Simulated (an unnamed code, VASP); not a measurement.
# SnSe: VASP beside the unnamed code, part 2 of 3

Wanted: the spread between two codes on one cell, functional and k mesh. The cell is taken from a series of runs on this material, whose earlier steps may have relaxed, scaled, displaced or heated it; both programs get it as it stands.

VASP 6.6.1 and the unnamed code.

So far: The starting structure; the unnamed code: zone-centre phonons, PBE.

## Step 3: VASP: zone-centre phonons, PBE

Level of this step: PBE; plane waves and PAW (Sn_d, Se) (VASP).

The same cell, functional and mesh now go to VASP, with its own data sets.

Lines of VASP's logs that name or quote its potential files are left out.

INCAR reads:

```
SYSTEM = SnSe
PREC = Accurate
ENCUT = 500
EDIFF = 1E-08
NELM = 120
ISMEAR = 0
SIGMA = 0.01
LREAL = .FALSE.
ALGO = Normal
GGA = PE
NBANDS = 49
LORBIT = 11
LWAVE = .FALSE.
LCHARG = .FALSE.
ISIF = 2
IBRION = 8
LASPH = .TRUE.
GGA_COMPAT = .FALSE.
EFERMI = MIDGAP
KPAR = 2
```

POSCAR reads:

```
SnSe
1.0
   11.7946779520      0.0000000000      0.0000000000
    0.0000000000      4.2066748068      0.0000000000
    0.0000000000      0.0000000000      4.5672216163
Sn Se
4 4
Direct
    0.1214575951      0.2500000000      0.1166831557
    0.3785424049      0.7500000000      0.6166831557
    0.6214575951      0.2500000000      0.3833168443
    0.8785424049      0.7500000000      0.8833168443
    0.3548769077      0.2500000000      0.0239164180
    0.1451230923      0.7500000000      0.5239164180
    0.8548769077      0.2500000000      0.4760835820
    0.6451230923      0.7500000000      0.9760835820
```

KPOINTS reads:

```
Automatic mesh
0
Gamma
4 6 6
0 0 0
```

Potentials, in the order of the species: Sn_d and Se (PBE family, release 64).

On the command line:

```
mpirun -np 2 vasp_std
```

Output:

```text
[banner, memory and clock lines left out]
running    2 mpi-ranks, on    1 nodes
 distrk:  each k-point on    1 cores,    2 groups
 distr:  one band on    1 cores,    1 groups

 POSCAR found type information on POSCAR SnSe
 POSCAR found :  2 types and       8 ions
 LDA part: xc-table for (Slater+PW92), standard interpolation
 POSCAR, INCAR and KPOINTS ok, starting setup
 FFT: planning ... GRIDC
 FFT: planning ... GRID_SOFT
 FFT: planning ... GRID
 WAVECAR not read
 entering main loop
       N       E                     dE             d eps       ncg     rms          rms(c)
DAV:   1     0.856945752742E+03    0.85695E+03   -0.36056E+04  4979   0.201E+03
DAV:   2     0.112226016321E+03   -0.74472E+03   -0.72285E+03  4728   0.579E+02
DAV:   3    -0.239771597741E+02   -0.13620E+03   -0.13045E+03  5581   0.200E+02
DAV:   4    -0.333732406258E+02   -0.93961E+01   -0.92381E+01  5565   0.532E+01
DAV:   5    -0.336922087079E+02   -0.31897E+00   -0.31796E+00  5564   0.104E+01    0.622E+00
DAV:   6    -0.328904424869E+02    0.80177E+00   -0.15336E+00  6461   0.586E+00    0.386E+00
DAV:   7    -0.328912380614E+02   -0.79557E-03   -0.58447E-01  6000   0.256E+00    0.159E+00
DAV:   8    -0.328904905442E+02    0.74752E-03   -0.55014E-02  6113   0.148E+00    0.339E-01
DAV:   9    -0.328906135220E+02   -0.12298E-03   -0.82444E-03  5907   0.587E-01    0.115E-01
DAV:  10    -0.328907767913E+02   -0.16327E-03   -0.94705E-04  5679   0.144E-01    0.617E-02
DAV:  11    -0.328908565756E+02   -0.79784E-04   -0.25439E-04  6395   0.853E-02    0.190E-02
DAV:  12    -0.328908448077E+02    0.11768E-04   -0.32473E-05  6107   0.292E-02    0.665E-03
DAV:  13    -0.328908457169E+02   -0.90915E-06   -0.57701E-06  5997   0.965E-03    0.194E-03
DAV:  14    -0.328908457513E+02   -0.34464E-07   -0.28875E-07  6104   0.330E-03    0.105E-03
DAV:  15    -0.328908454916E+02    0.25967E-06   -0.10040E-07  4465   0.138E-03    0.354E-04
DAV:  16    -0.328908455149E+02   -0.23201E-07   -0.86477E-09  3431   0.484E-04    0.297E-04
DAV:  17    -0.328908455292E+02   -0.14330E-07   -0.27802E-09  2979   0.338E-04    0.853E-05
DAV:  18    -0.328908455375E+02   -0.83492E-08   -0.13822E-09  2816   0.199E-04
   1 F= -.32890846E+02 E0= -.32890846E+02  d E =0.000000E+00
 Linear response reoptimize wavefunctions to high precision
DAV:   1    -0.328908455358E+02    0.17517E-08   -0.28255E-10  2723   0.122E-04
DAV:   2    -0.328908455357E+02    0.78217E-10   -0.99096E-11  2715   0.687E-05
 Linear response DOF=           6
 Linear response progress:
  Degree of freedom:   1/  6
       N       E                     dE             d eps       ncg     rms          rms(c)
RMM:   1    -0.226994865895E+00   -0.22699E+00    0.37398E-01  6893   0.715E+00
RMM:   2    -0.232035172772E+00   -0.50403E-02   -0.17439E-02  9468   0.728E-01    0.792E-02
RMM:   3    -0.231981109579E+00    0.54063E-04   -0.18250E-03 10606   0.213E-01    0.395E-02
RMM:   4    -0.231829156141E+00    0.15195E-03   -0.17944E-04 10838   0.635E-02    0.209E-02
RMM:   5    -0.231784792389E+00    0.44364E-04   -0.21384E-04 10456   0.235E-02    0.488E-03
RMM:   6    -0.231780373195E+00    0.44192E-05   -0.12817E-04 11218   0.820E-03    0.257E-03
RMM:   7    -0.231788701576E+00   -0.83284E-05   -0.54116E-05 10175   0.331E-03    0.541E-04
RMM:   8    -0.231789151705E+00   -0.45013E-06   -0.34416E-05 10555   0.178E-03    0.252E-04
RMM:   9    -0.231788154347E+00    0.99736E-06   -0.15251E-05 11407   0.791E-04    0.186E-04
RMM:  10    -0.231788175446E+00   -0.21099E-07   -0.79140E-06 10906   0.327E-04    0.540E-05
RMM:  11    -0.231787382561E+00    0.79289E-06   -0.31002E-06 11288   0.195E-04    0.288E-05
RMM:  12    -0.231787428297E+00   -0.45736E-07   -0.17482E-06 11423   0.129E-04    0.632E-06
RMM:  13    -0.231787374201E+00    0.54096E-07   -0.62410E-07 11786   0.989E-05    0.345E-06
RMM:  14    -0.231787313588E+00    0.60614E-07   -0.33736E-07 11485   0.868E-05    0.166E-06
RMM:  15    -0.231787296936E+00    0.16652E-07   -0.54457E-08 11971   0.805E-05    0.625E-07
RMM:  16    -0.231787273133E+00    0.23803E-07    0.13897E-07 10880   0.776E-05    0.336E-07
RMM:  17    -0.231787276033E+00   -0.28999E-08    0.13606E-07 10654   0.761E-05    0.284E-07
RMM:  18    -0.231787273787E+00    0.22455E-08    0.16380E-07 10635   0.755E-05    0.130E-07
RMM:  19    -0.231787277886E+00   -0.40991E-08    0.16844E-07 10531   0.751E-05    0.125E-07
RMM:  20    -0.231787281569E+00   -0.36824E-08    0.24157E-08 10480   0.750E-05    0.566E-08
 first order change of Fermi-energy   0.26501E+00
 force on displaced ion       1 direction 1 :  -4.350   0.000  -0.706
 Linear response progress:
  Degree of freedom:   2/  6
       N       E                     dE             d eps       ncg     rms          rms(c)
RMM:   1    -0.214310500915E+00   -0.21431E+00    0.32079E-01  9372   0.691E+00
RMM:   2    -0.219474685629E+00   -0.51642E-02   -0.14992E-02 13124   0.624E-01    0.631E-02
RMM:   3    -0.219474641155E+00    0.44473E-07   -0.13243E-03 14277   0.175E-01    0.301E-02
RMM:   4    -0.219287359060E+00    0.18728E-03   -0.12235E-04 14488   0.508E-02    0.153E-02
RMM:   5    -0.219181100280E+00    0.10626E-03    0.28207E-06 14325   0.193E-02    0.349E-03
RMM:   6    -0.219180373386E+00    0.72689E-06   -0.98922E-06 15179   0.618E-03    0.167E-03
[...]
RMM:  15    -0.219189343584E+00    0.16408E-07   -0.15307E-07 14953   0.844E-05    0.677E-07
RMM:  16    -0.219189336233E+00    0.73508E-08   -0.53115E-08 14596   0.812E-05    0.516E-07
 first order change of Fermi-energy   0.70423E-05
 force on displaced ion       1 direction 2 :   0.002  -2.065   0.001
 Linear response progress:
  Degree of freedom:   3/  6
       N       E                     dE             d eps       ncg     rms          rms(c)
RMM:   1    -0.215669124600E+00   -0.21567E+00    0.40999E-01  6884   0.729E+00
RMM:   2    -0.220813625440E+00   -0.51445E-02   -0.16073E-02  9656   0.689E-01    0.717E-02
RMM:   3    -0.220747918879E+00    0.65707E-04   -0.14086E-03 10439   0.189E-01    0.353E-02
RMM:   4    -0.220493283333E+00    0.25464E-03    0.35000E-05 10605   0.597E-02    0.172E-02
RMM:   5    -0.220407807261E+00    0.85476E-04    0.65534E-05 10443   0.207E-02    0.506E-03
RMM:   6    -0.220409954789E+00   -0.21475E-05   -0.97575E-06 10917   0.725E-03    0.207E-03
RMM:   7    -0.220422941484E+00   -0.12987E-04   -0.13629E-06 10620   0.272E-03    0.501E-04
RMM:   8    -0.220424326861E+00   -0.13854E-05   -0.59323E-06 10019   0.120E-03    0.149E-04
RMM:   9    -0.220423749088E+00    0.57777E-06   -0.32497E-06 11245   0.573E-04    0.996E-05
RMM:  10    -0.220424102997E+00   -0.35391E-06   -0.29150E-06 10662   0.244E-04    0.263E-05
RMM:  11    -0.220423898508E+00    0.20449E-06   -0.10410E-06 11578   0.146E-04    0.128E-05
RMM:  12    -0.220424038006E+00   -0.13950E-06   -0.10544E-06 11195   0.108E-04    0.350E-06
RMM:  13    -0.220423990609E+00    0.47397E-07   -0.53336E-08 11859   0.903E-05    0.122E-06
RMM:  14    -0.220423999738E+00   -0.91298E-08   -0.20401E-07 11386   0.838E-05    0.636E-07
RMM:  15    -0.220423981580E+00    0.18159E-07    0.10471E-08 11265   0.799E-05    0.203E-07
RMM:  16    -0.220423979695E+00    0.18845E-08    0.89573E-09 10224   0.785E-05    0.977E-08
 first order change of Fermi-energy   0.25987E+00
 force on displaced ion       1 direction 3 :  -0.698   0.000  -3.259
 Linear response progress:
  Degree of freedom:   4/  6
       N       E                     dE             d eps       ncg     rms          rms(c)
RMM:   1    -0.100809061541E+00   -0.10081E+00    0.94786E-02 11066   0.866E-01
RMM:   2    -0.997324656354E-01    0.10766E-02   -0.25610E-03  8604   0.189E-01    0.686E-02
RMM:   3    -0.998184095996E-01   -0.85944E-04   -0.76848E-05  9341   0.736E-02    0.359E-02
RMM:   4    -0.999776307427E-01   -0.15922E-03    0.26381E-05  9302   0.394E-02    0.107E-02
RMM:   5    -0.100015728010E+00   -0.38097E-04    0.30735E-05 10451   0.184E-02    0.442E-03
RMM:   6    -0.100028142531E+00   -0.12415E-04    0.12340E-05 10344   0.529E-03    0.271E-03
RMM:   7    -0.100031907860E+00   -0.37653E-05   -0.15056E-06  9872   0.249E-03    0.282E-04
RMM:   8    -0.100032328747E+00   -0.42089E-06    0.15050E-06 10161   0.932E-04    0.164E-04
RMM:   9    -0.100032442034E+00   -0.11329E-06    0.13199E-06 10184   0.471E-04    0.656E-05
RMM:  10    -0.100032711375E+00   -0.26934E-06    0.10179E-07 11212   0.207E-04    0.273E-05
RMM:  11    -0.100032677648E+00    0.33727E-07    0.65491E-07 11077   0.112E-04    0.136E-05
RMM:  12    -0.100032711826E+00   -0.34177E-07    0.29387E-07 10693   0.829E-05    0.277E-06
RMM:  13    -0.100032714442E+00   -0.26161E-08    0.28092E-07 11766   0.671E-05    0.171E-06
RMM:  14    -0.100032722052E+00   -0.76106E-08    0.12958E-07 11204   0.623E-05    0.738E-07
RMM:  15    -0.100032717545E+00    0.45071E-08    0.23221E-07 10317   0.613E-05    0.235E-07
RMM:  16    -0.100032719662E+00   -0.21167E-08    0.13440E-07  9156   0.607E-05    0.990E-08
 first order change of Fermi-energy   0.79501E-01
 force on displaced ion       5 direction 1 :  -4.515   0.000   0.384
 Linear response progress:
  Degree of freedom:   5/  6
       N       E                     dE             d eps       ncg     rms          rms(c)
RMM:   1    -0.851772839783E-01   -0.85177E-01    0.87859E-02 14862   0.842E-01
RMM:   2    -0.840109629026E-01    0.11663E-02   -0.24588E-03 11648   0.167E-01    0.667E-02
RMM:   3    -0.842788565544E-01   -0.26789E-03   -0.20232E-04 14247   0.488E-02    0.371E-02
RMM:   4    -0.846290228808E-01   -0.35017E-03   -0.68574E-05 13957   0.291E-02    0.640E-03
RMM:   5    -0.846349333026E-01   -0.59104E-05   -0.73521E-06 14687   0.786E-03    0.348E-03
RMM:   6    -0.846279205190E-01    0.70128E-05   -0.34528E-07 14540   0.190E-03    0.144E-03
RMM:   7    -0.846359144218E-01   -0.79939E-05   -0.14599E-07 14514   0.899E-04    0.543E-04
RMM:   8    -0.846360915869E-01   -0.17717E-06   -0.67793E-08 14877   0.297E-04    0.114E-04
RMM:   9    -0.846360247159E-01    0.66871E-07    0.16120E-07 15229   0.139E-04    0.247E-05
RMM:  10    -0.846360620618E-01   -0.37346E-07    0.14065E-07 15765   0.899E-05    0.819E-06
RMM:  11    -0.846360404987E-01    0.21563E-07    0.62346E-08 15727   0.769E-05    0.224E-06
RMM:  12    -0.846360411747E-01   -0.67597E-09   -0.90058E-08 15385   0.728E-05    0.763E-07
 first order change of Fermi-energy   0.10682E-03
 force on displaced ion       5 direction 2 :   0.000  -2.887  -0.001
 Linear response progress:
  Degree of freedom:   6/  6
       N       E                     dE             d eps       ncg     rms          rms(c)
RMM:   1    -0.875069324205E-01   -0.87507E-01    0.91563E-02 10984   0.847E-01
RMM:   2    -0.862003201295E-01    0.13066E-02   -0.26232E-03  8559   0.191E-01    0.671E-02
RMM:   3    -0.863832338995E-01   -0.18291E-03   -0.26234E-04  9321   0.708E-02    0.353E-02
RMM:   4    -0.866180554169E-01   -0.23482E-03   -0.69250E-05  9790   0.364E-02    0.884E-03
RMM:   5    -0.866587529559E-01   -0.40698E-04    0.29810E-06 10721   0.133E-02    0.475E-03
RMM:   6    -0.866573623247E-01    0.13906E-05    0.69778E-06 10542   0.348E-03    0.158E-03
RMM:   7    -0.866634379205E-01   -0.60756E-05    0.10902E-07 10640   0.122E-03    0.286E-04
RMM:   8    -0.866636522019E-01   -0.21428E-06    0.54799E-07 10297   0.480E-04    0.921E-05
RMM:   9    -0.866639845036E-01   -0.33230E-06    0.57522E-07 10676   0.234E-04    0.305E-05
RMM:  10    -0.866640022291E-01   -0.17726E-07    0.61380E-07 11712   0.125E-04    0.153E-05
RMM:  11    -0.866639882896E-01    0.13940E-07   -0.51575E-08 10857   0.900E-05    0.456E-06
RMM:  12    -0.866639898177E-01   -0.15281E-08   -0.26933E-08 11743   0.777E-05    0.121E-06
 first order change of Fermi-energy  -0.13410E+00
 force on displaced ion       5 direction 3 :   0.393   0.000  -3.784
 Linear response finished
```

(Continued in part 3 of 3.)

[Lines on the potential files, build, host, timing and source positions are cut from VASP's logs without a mark.]

[Logs are printed without paths, hosts, clocks, repeated set-up lines and the standing remarks that a program may print on its own settings, such as how far it seeks lower states.]

[Hosts, paths, dates, database ids (printed as entryN), source tags and the programs' standing remarks are cut or masked in the printed files.]

[VASP runs that did not converge can be left out without a line of their own.]
